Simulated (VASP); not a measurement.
A run of VASP 6.6.1:

The input INCAR:

```
ALGO = Normal ; EDIFF = 1E-7
ENCUT = 520 ; GGA = PS
ISIF = 2 ; ISMEAR = 0
LASPH = T ; LCHARG = F
LREAL = F ; LWAVE = F
NBANDS = 16 ; NELM = 100
PREC = Accurate ; SIGMA = 0.1
```

KPOINTS

```
k-points
0
Gamma
  6 6 6
```

Contents of POSCAR:

```
TlAs
1.0
    0.0000000000      2.8968621039      2.8968621039
    2.8968621039      0.0000000000      2.8968621039
    2.8968621039      2.8968621039      0.0000000000
Tl As
1 1
Direct
    0.5000000000      0.5000000000      0.5000000000
    0.0000000000      0.0000000000      0.0000000000
```

Potentials or basis: VASP PAW PBE potentials, release 64 (Tl_d, As).

Launch:

```sh
$ cat potpaw_PBE.64/Tl_d/POTCAR potpaw_PBE.64/As/POTCAR > POTCAR
$ mpirun -np 1 vasp_std > vasp.out
```

Hardware: 1 thread of Intel(R) Xeon(R) 6975P-C (Granite Rapids) (shared host).

Problem. Estimate the wall time of this run.

Solution. Run time: 6.2 s on 1 thread of Intel(R) Xeon(R) 6975P-C (Granite Rapids), with other jobs on the host, peak memory 0.16 GiB. Counts: scf iterations 13, k points 16.
